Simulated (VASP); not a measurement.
# GaIr (Pm-3m) in VASP: further runs

GaIr is run at these levels: r2SCAN; tasks: single point.

Everything below comes from runs of VASP 6.6.1. Logs are shortened: lines on timing, memory, paths and dates and some standing lists are left out, and cuts for length are marked.

### 1 The cell of the first run

The structure is cubic, space group Pm-3m (No. 221). The conventional cell has a = 2.764 Å, b = 2.764 Å, c = 2.764 Å, α = 90.00°, β = 90.00°, γ = 90.00°. Within 3.2 Å of Ga (site symmetry m-3m) lie 8 Ir at 2.39 Å and 6 Ga at 2.76 Å. Ir (site symmetry m-3m) has 8 Ga at 2.39 Å and 6 Ir at 2.76 Å within 3.2 Å.

### 2 Single point, r2SCAN (strain -0.080 along x and y, -0.080 along z)

POSCAR

```
GaIr
1.0
    2.7636800000      0.0000000000      0.0000000000
    0.0000000000      2.7636800000      0.0000000000
    0.0000000000      0.0000000000      2.7636800000
Ga Ir
1 1
Direct
    0.0000000000      0.0000000000      0.0000000000
    0.5000000000      0.5000000000      0.5000000000
```

INCAR.step1

```
ALGO     = Normal         # electronic algorithm
EDIFF    = 1E-4           # SCF threshold, eV
ENCUT    = 520            # plane-wave cutoff, eV
GGA      = PE             # functional
ISMEAR   = 0              # smearing method
LASPH    = T              # aspherical terms in the spheres
LCHARG   = F              # write CHGCAR
LREAL    = F              # projectors in reciprocal space
LWAVE    = T              # write WAVECAR
NBANDS   = 18             # bands
NELM     = 80             # most SCF steps
PREC     = Accurate       # precision mode
SIGMA    = 0.15           # smearing width, eV
```

INCAR.step2

```
ALGO     = Normal         # electronic algorithm
EDIFF    = 1E-6           # SCF threshold, eV
ENCUT    = 520            # plane-wave cutoff, eV
ISIF     = 2              # what is computed and relaxed
ISMEAR   = 0              # smearing method
ISTART   = 1            
LASPH    = T              # aspherical terms in the spheres
LCHARG   = T              # write CHGCAR
LELF     = T              # ELF
LMIXTAU  = T            
LREAL    = F              # projectors in reciprocal space
LVHAR    = T            
LWAVE    = F              # write WAVECAR
METAGGA  = R2SCAN         # meta-GGA
NBANDS   = 18             # bands
NELM     = 80             # most SCF steps
PREC     = Accurate       # precision mode
SIGMA    = 0.15           # smearing width, eV
```

KPOINTS

```
k-points
0
Gamma
  16 16 16
```

Potentials or basis: VASP PAW PBE potentials, release 64 (Ga_d, Ir).

Launch:

```sh
$ cat potpaw_PBE.64/Ga_d/POTCAR potpaw_PBE.64/Ir/POTCAR > POTCAR
$ cp INCAR.step1 INCAR
$ mpirun -np 1 vasp_std > vasp.out
$ cp INCAR.step2 INCAR
$ mpirun -np 1 vasp_std > vasp.out
```

OUTCAR:

```text
EDIFF = 1E-6
   ENCUT = 520
   ISIF = 2
   ISMEAR = 0
   ISTART = 1
   LASPH = T
   LREAL = F
   METAGGA = R2SCAN
   NELM = 80
   PREC = Accurate

 ion  position               nearest neighbor table
   1  0.000  0.000  0.000-   2 2.39   2 2.39   2 2.39   2 2.39   2 2.39   2 2.39   2 2.39   2 2.39

   2  0.500  0.500  0.500-   1 2.39   1 2.39   1 2.39   1 2.39   1 2.39   1 2.39   1 2.39   1 2.39

  LATTYP: Found a simple cubic cell.
 ALAT       =     2.7636800000

  Lattice vectors:

 A1 = (   2.7636800000,   0.0000000000,   0.0000000000)
 A2 = (   0.0000000000,   2.7636800000,   0.0000000000)
 A3 = (   0.0000000000,   0.0000000000,   2.7636800000)

Analysis of symmetry for initial positions (statically):
=====================================================================
 Subroutine PRICEL returns:
 Original cell was already a primitive cell.

 Routine SETGRP: Setting up the symmetry group for a
 simple cubic supercell.

 Subroutine GETGRP returns: Found 48 space group operations
 (whereof 48 operations were pure point group operations)
 out of a pool of 48 trial point group operations.

The static configuration has the point symmetry O_h .

Analysis of symmetry for dynamics (positions and initial velocities):
=====================================================================
 Subroutine PRICEL returns:
 Original cell was already a primitive cell.

 Routine SETGRP: Setting up the symmetry group for a
 simple cubic supercell.

 Subroutine GETGRP returns: Found 48 space group operations
 (whereof 48 operations were pure point group operations)
 out of a pool of 48 trial point group operations.

The dynamic configuration has the point symmetry O_h .

 Subroutine INISYM returns: Found 48 space group operations
 (whereof 48 operations are pure point group operations),
 and found     1 'primitive' translations

----------------------------------------------------------------------------------------

                                     Primitive cell

  volume of cell :      21.1088

  direct lattice vectors                    reciprocal lattice vectors
     2.763680000  0.000000000  0.000000000     0.361836392  0.000000000  0.000000000
     0.000000000  2.763680000  0.000000000     0.000000000  0.361836392  0.000000000
     0.000000000  0.000000000  2.763680000     0.000000000  0.000000000  0.361836392

  length of vectors
     2.763680000  2.763680000  2.763680000     0.361836392  0.361836392  0.361836392

  position of ions in fractional coordinates (direct lattice)
     0.000000000  0.000000000  0.000000000
     0.500000000  0.500000000  0.500000000

  ion indices of the primitive-cell ions
   primitive index   ion index
                 1           1
                 2           2

----------------------------------------------------------------------------------------

 KPOINTS: k-points

Automatic generation of k-mesh.
 Grid dimensions read from file:
 generate k-points for:   16   16   16

 Generating k-lattice:

  Cartesian coordinates                     Fractional coordinates (reciprocal lattice)
     0.022614775  0.000000000  0.000000000     0.062500000  0.000000000  0.000000000
     0.000000000  0.022614775  0.000000000     0.000000000  0.062500000  0.000000000
     0.000000000  0.000000000  0.022614775     0.000000000  0.000000000  0.062500000

  Length of vectors
     0.022614775  0.022614775  0.022614775

  Shift w.r.t. Gamma in fractional coordinates (k-lattice)
     0.000000000  0.000000000  0.000000000

 Subroutine IBZKPT returns following result:
 ===========================================

 Found    165 irreducible k-points:

 Following reciprocal coordinates:
            Coordinates               Weight
  0.000000  0.000000  0.000000      1.000000
  0.062500  0.000000  0.000000      6.000000
  0.125000  0.000000  0.000000      6.000000
  0.187500  0.000000  0.000000      6.000000
  0.250000  0.000000  0.000000      6.000000
  0.312500  0.000000  0.000000      6.000000
[... 16 lines left out ...]
  0.437500  0.125000  0.000000     24.000000
  0.500000  0.125000  0.000000     12.000000
 [... further k-points ...]
   k-points           NKPTS =    165   k-points in BZ     NKDIM =    165   number of bands    NBANDS=     18
   number of dos      NEDOS =    301   number of ions     NIONS =      2
   total plane-waves  NPLWV =  13824
   dimension x,y,z NGX =    24 NGY =   24 NGZ =   24
   dimension x,y,z NGXF=    48 NGYF=   48 NGZF=   48
   ions per type =               1   1
   NGX,Y,Z   is equivalent  to a cutoff of  14.44, 14.44, 14.44 a.u.
   NGXF,Y,Z  is equivalent  to a cutoff of  28.87, 28.87, 28.87 a.u.
 SYSTEM =  unknown system
   PREC   = accura    normal or accurate (medium, high low for compatibility)
   ISTART =      1    job   : 0-new  1-cont  2-samecut
   ICHARG =      0    charge: 1-file 2-atom 10-const
   ISPIN  =      1    spin polarized calculation?
   LNONCOLLINEAR =      F non collinear calculations
   LSORBIT =      F    spin-orbit coupling
   LASPH  =      T    aspherical Exc in radial PAW
   ENCUT  =  520.0 eV  38.22 Ry    6.18 a.u.   5.14  5.14  5.14*2*pi/ulx,y,z
   NELM   =     80;   NELMIN=  2; NELMDL=  0     # of ELM steps
   EDIFF  = 0.1E-05   stopping-criterion for ELM
   LREAL  =      F    real-space projection
   EDIFFG = 0.1E-04   stopping-criterion for IOM
   NSW    =      0    number of steps for IOM
   IBRION =     -1    ionic relax: 0-MD 1-quasi-New 2-CG
   NFREE  =      0    steps in history (QN), initial steepest desc. (CG)
   ISIF   =      2    stress and relaxation
   ISYM   =      2    0-nonsym 1-usesym 2-fastsym
   POTIM  = 0.5000    time-step for ionic-motion
   TEBEG  =    0.0;   TEEND  =   0.0 temperature during run
   PSTRESS=    0.0 pullay stress
   NELECT =      22.0000    total number of electrons
   NUPDOWN=      -1.0000    fix difference up-down
   EMIN   =  10.00;   EMAX   =-10.00  energy-range for DOS
   EFERMI =   0.00;   METHOD = LEGACY
   ISMEAR =     0;   SIGMA  =   0.15  broadening in eV -4-tet -1-fermi 0-gaus
   EFERMI_NEDOS =   21; number of points for ismear=-14 and -15
   IALGO  =     38    algorithm
   IMIX   =      4    mixing-type and parameters
     AMIX     =   0.40;   BMIX     =  1.00
     AMIX_MAG =   1.60;   BMIX_MAG =  1.00
  volume/ion in A,a.u.               =      10.55        71.22
  Fermi-wavevector in a.u.,A,eV,Ry     =   1.659821  3.136607 37.484137  2.755006
  Thomas-Fermi vector in A             =   2.747164
   LORBIT       =      0    0 simple, 1 ext, 2 COOP (PROOUT), +10 PAW based schemes
   METAGGA = R2SCAN    functional components
   LHFCALC =     F    Hartree Fock is set to
   AEXX    =    0.0000 exact exchange contribution
   IVDW    =     0    specifies the selected vdW correction
   LEPSILON=     F    determine dielectric tensor
   LRPA    =     F    only Hartree local field effects (RPA)
 non-spin polarized calculation
 Gauss-broadening in eV      SIGMA  =   0.15
  energy-cutoff  :      520.00
  volume of cell :       21.11
 maximum number of plane-waves:       587
 NGX is ok and might be reduce to    24
   NGX = 11   NGY = 11   NGZ = 11

 number of electron      21.9999999 magnetization

 Free energy of the ion-electron system (eV)
  ---------------------------------------------------
  ext. energy  EPLUGINS =         0.00000000
  ---------------------------------------------------
  free energy    TOTEN  =       -62.58985233 eV

  energy without entropy =      -62.58435457  energy(sigma->0) =      -62.58710345

 E-fermi :  14.8136     XC(G=0): -16.7280

 val. band max:       14.7602990085   @ k =   0.5000   0.3750   0.0000
 cond. band min:      14.8362584149   @ k =   0.4375   0.4375   0.3750
 fundamental gap:      0.0759594064
 Fermi energy:        14.8135617298

 k-point     1 :       0.0000    0.0000    0.0000
  band No.  band energies     occupation
      1      -3.0508      2.00000
      2      -3.0508      2.00000
      3      -2.4245      2.00000
      4      -2.4245      2.00000
      5      -2.4245      2.00000
      6      -2.2655      2.00000
[... 10 lines left out ...]
     17      29.4446      0.00000
     18      34.0275      0.00000

 k-point     2 :       0.0625    0.0000    0.0000
  band No.  band energies     occupation
      1      -3.0420      2.00000
      2      -3.0290      2.00000
      3      -2.4272      2.00000
      4      -2.4272      2.00000
      5      -2.4212      2.00000
      6      -2.1602      2.00000
[... 10 lines left out ...]
     17      29.8898      0.00000
     18      34.1488      0.00000

 k-point     3 :       0.1250    0.0000    0.0000
  band No.  band energies     occupation
      1      -3.0168      2.00000
      2      -2.9674      2.00000
      3      -2.4351      2.00000
      4      -2.4351      2.00000
      5      -2.4120      2.00000
      6      -1.8482      2.00000
[... 10 lines left out ...]
     17      31.5148      0.00000
     18      34.4574      0.00000

 k-point     4 :       0.1875    0.0000    0.0000
  band No.  band energies     occupation
      1      -2.9788      2.00000
      2      -2.8767      2.00000
      3      -2.4465      2.00000
      4      -2.4465      2.00000
      5      -2.3981      2.00000
      6      -1.3418      2.00000
[... 10 lines left out ...]
     17      33.8218      0.00000
     18      34.7295      0.00000

 k-point     5 :       0.2500    0.0000    0.0000
  band No.  band energies     occupation
      1      -2.9337      2.00000
      2      -2.7712      2.00000
      3      -2.4597      2.00000
      4      -2.4597      2.00000
      5      -2.3817      2.00000
      6      -0.6607      2.00000
[... 10 lines left out ...]
     17      34.4853      0.00000
     18      34.4853      0.00000

 k-point     6 :       0.3125    0.0000    0.0000
  band No.  band energies     occupation
      1      -2.8883      2.00000
      2      -2.6674      2.00000
      3      -2.4724      2.00000
      4      -2.4724      2.00000
      5      -2.3653      2.00000
      6       0.1687      2.00000
[... 10 lines left out ...]
     17      33.4584      0.00000
     18      33.4584      0.00000

 k-point     7 :       0.3750    0.0000    0.0000
  band No.  band energies     occupation
      1      -2.8495      2.00000
      2      -2.5807      2.00000
      3      -2.4829      2.00000
      4      -2.4829      2.00000
      5      -2.3513      2.00000
      6       1.1084      2.00000
[... 10 lines left out ...]
     17      31.9826      0.00000
     18      31.9828      0.00000

 k-point     8 :       0.4375    0.0000    0.0000
  band No.  band energies     occupation
      1      -2.8234      2.00000
      2      -2.5234      2.00000
      3      -2.4898      2.00000
      4      -2.4898      2.00000
      5      -2.3419      2.00000
      6       2.0766      2.00000
[... 10 lines left out ...]
     17      30.3862      0.00000
     18      30.3862      0.00000
[... 229 lines left out ...]
     17      33.3081      0.00000
     18      35.1416      0.00000

 k-point    20 :       0.2500    0.1250    0.0000
  band No.  band energies     occupation
      1      -2.8889      2.00000
      2      -2.7237      2.00000
      3      -2.5384      2.00000
      4      -2.4953      2.00000
      5      -2.3858      2.00000
      6      -0.2269      2.00000
[... 10 lines left out ...]
     17      33.0060      0.00000
     18      34.8116      0.00000

 k-point    21 :       0.3125    0.1250    0.0000
  band No.  band energies     occupation
      1      -2.8506      2.00000
      2      -2.6245      2.00000
      3      -2.5602      2.00000
      4      -2.5076      2.00000
      5      -2.3866      2.00000
      6       0.5851      2.00000
[... 10 lines left out ...]
     17      31.1955      0.00000
     18      33.4351      0.00000

 k-point    22 :       0.3750    0.1250    0.0000
  band No.  band energies     occupation
      1      -2.8182      2.00000
      2      -2.5799      2.00000
      3      -2.5388      2.00000
      4      -2.5157      2.00000
      5      -2.3896      2.00000
      6       1.5074      2.00000
[... 10 lines left out ...]
     17      30.9532      0.00000
     18      31.8754      0.00000

 k-point    23 :       0.4375    0.1250    0.0000
  band No.  band energies     occupation
      1      -2.7966      2.00000
      2      -2.5895      2.00000
      3      -2.5200      2.00000
      4      -2.4851      2.00000
      5      -2.3927      2.00000
      6       2.4921      2.00000
[... 10 lines left out ...]
     17      30.3245      0.00000
     18      31.1809      0.00000

 k-point    24 :       0.5000    0.1250    0.0000
  band No.  band energies     occupation
      1      -2.7891      2.00000
      2      -2.5931      2.00000
      3      -2.5213      2.00000
      4      -2.4662      2.00000
      5      -2.3940      2.00000
      6       3.2304      2.00000
[... 10 lines left out ...]
     17      29.0841      0.00000
     18      31.2943      0.00000

 [... further k-points ...]
[... 5 lines left out ...]
  --------------------------------------------------------------------------------------
  -------------------------------------------------------------------------------------
  Total       17.5049744     17.5049744     17.5049744      0.0000000      0.0000000     -0.0000000
  in kB     1328.6445069   1328.6445069   1328.6445069      0.0000000      0.0000000     -0.0000000
  external PRESSURE =    1328.6445069 kB  Pullay stress =       0.0000000 kB

 VOLUME and BASIS-vectors are now :
 -----------------------------------------------------------------------------
  energy-cutoff  :      520.00
  volume of cell :       21.11
      direct lattice vectors                 reciprocal lattice vectors
     2.763680000  0.000000000  0.000000000     0.361836392  0.000000000  0.000000000
     0.000000000  2.763680000  0.000000000     0.000000000  0.361836392  0.000000000
     0.000000000  0.000000000  2.763680000     0.000000000  0.000000000  0.361836392

 POSITION                                       TOTAL-FORCE (eV/Angst)
 -----------------------------------------------------------------------------------
      0.00000      0.00000      0.00000         0.000000      0.000000      0.000000
      1.38184      1.38184      1.38184         0.000000      0.000000      0.000000
 -----------------------------------------------------------------------------------
    total drift:                                0.000000      0.000000      0.000000

  FREE ENERGIE OF THE ION-ELECTRON SYSTEM (eV)
  ---------------------------------------------------
  free  energy   TOTEN  =       -62.5898523318 eV

  energy  without entropy=      -62.5843545687  energy(sigma->0) =      -62.58710345
```

It took 4.8 min on 1 thread of AMD EPYC 9755, shared host; peak memory 0.17 GiB.

Results:

| Quantity | Value |
| --- | --- |
| Free energy | -62.5899 eV |
| Pressure | 132.9 GPa |
| Band gap on the k mesh | zero (bands 11 and 12 overlap by 1.12 eV) |

Levels at points of the mesh, in eV from the Fermi level:
```tsv
k point	band 9	band 10	band 11	band 12	band 13	band 14
(0.00, 0.00, 0.00)	-2.39	-2.39	-2.39	4.05	4.05	4.05
(0.50, 0.00, 0.00)	-5.85	-5.85	-2.41	0.39	8.49	13.29
(0.50, 0.50, 0.00)	-5.35	-4.18	-4.18	-0.31	4.40	5.87
(0.50, 0.50, 0.50)	-1.35	-0.13	-0.13	3.74	3.74	3.74
```

Caveat: the cell differs from its parent crystal (strain -0.080 along x and y, -0.080 along z); the cell stands under pressure; the PAW data sets were made with another functional, which shifts forces and pressure a little; spin-orbit coupling is left out, which moves the levels of the heavy elements.

### 3 Single point, r2SCAN (strain -0.040 along x and y, -0.040 along z)

POSCAR

```
GaIr
1.0
    2.8838400000      0.0000000000      0.0000000000
    0.0000000000      2.8838400000      0.0000000000
    0.0000000000      0.0000000000      2.8838400000
Ga Ir
1 1
Direct
    0.0000000000      0.0000000000      0.0000000000
    0.5000000000      0.5000000000      0.5000000000
```

INCAR.step1

```
SYSTEM = GaIr
  PREC = Accurate
  ENCUT = 520
  ISMEAR = 0
  SIGMA = 0.15
  LREAL = .False.
  LASPH = .True.
  NELM = 80
  NBANDS = 18
  GGA = PE
  ALGO = Normal
  EDIFF = 1E-4
  LWAVE = .True.
  LCHARG = .False.
```

INCAR.step2

```
SYSTEM = GaIr
  PREC = Accurate
  ENCUT = 520
  EDIFF = 1E-6
  ISMEAR = 0
  SIGMA = 0.15
  LREAL = .False.
  LASPH = .True.
  NELM = 80
  ALGO = Normal
  ISIF = 2
  LWAVE = .False.
  LCHARG = .False.
  METAGGA = R2SCAN
  LMIXTAU = .True.
  NBANDS = 18
  ISTART = 1
```

KPOINTS

```
regular mesh
0
Gamma
  16 16 16
  0 0 0
```

Potentials or basis: VASP PAW PBE potentials, release 64 (Ga_d, Ir).

Launch:

```sh
$ cat potpaw_PBE.64/Ga_d/POTCAR potpaw_PBE.64/Ir/POTCAR > POTCAR
$ cp INCAR.step1 INCAR
$ mpirun -np 1 vasp_std > vasp.out
$ cp INCAR.step2 INCAR
$ mpirun -np 1 vasp_std > vasp.out
```

It took 3.5 min on 1 thread of AMD EPYC 9755, shared host; peak memory 0.17 GiB.

The run converged. Its results:

- Free energy: -64.1744 eV
- Pressure: 52.2 GPa
- Band gap on the k mesh: zero (bands 11 and 12 overlap by 0.95 eV)

Levels at points of the mesh, in eV from the Fermi level:
| k point | band 8 | band 9 | band 10 | band 11 | band 12 | band 13 | band 14 | band 15 |
| --- | --- | --- | --- | --- | --- | --- | --- | --- |
| (0.00, 0.00, 0.00) | -6.69 | -2.03 | -2.03 | -2.03 | 4.02 | 4.02 | 4.02 | 11.98 |
| (0.50, 0.00, 0.00) | -6.36 | -4.85 | -4.85 | -2.01 | 0.30 | 8.77 | 12.55 | 12.55 |
| (0.50, 0.50, 0.00) | -4.54 | -4.54 | -3.54 | -3.54 | -0.28 | 3.61 | 4.72 | 9.38 |
| (0.50, 0.50, 0.50) | -8.65 | -1.39 | -0.14 | -0.14 | 3.55 | 3.55 | 3.55 | 7.90 |

Caveat: the cell differs from its parent crystal (strain -0.040 along x and y, -0.040 along z); the cell stands under pressure; the PAW data sets were made with another functional, which shifts forces and pressure a little; spin-orbit coupling is left out, which moves the levels of the heavy elements.

The gap in the log of VASP goes by the Fermi energy; the results here count the filled bands.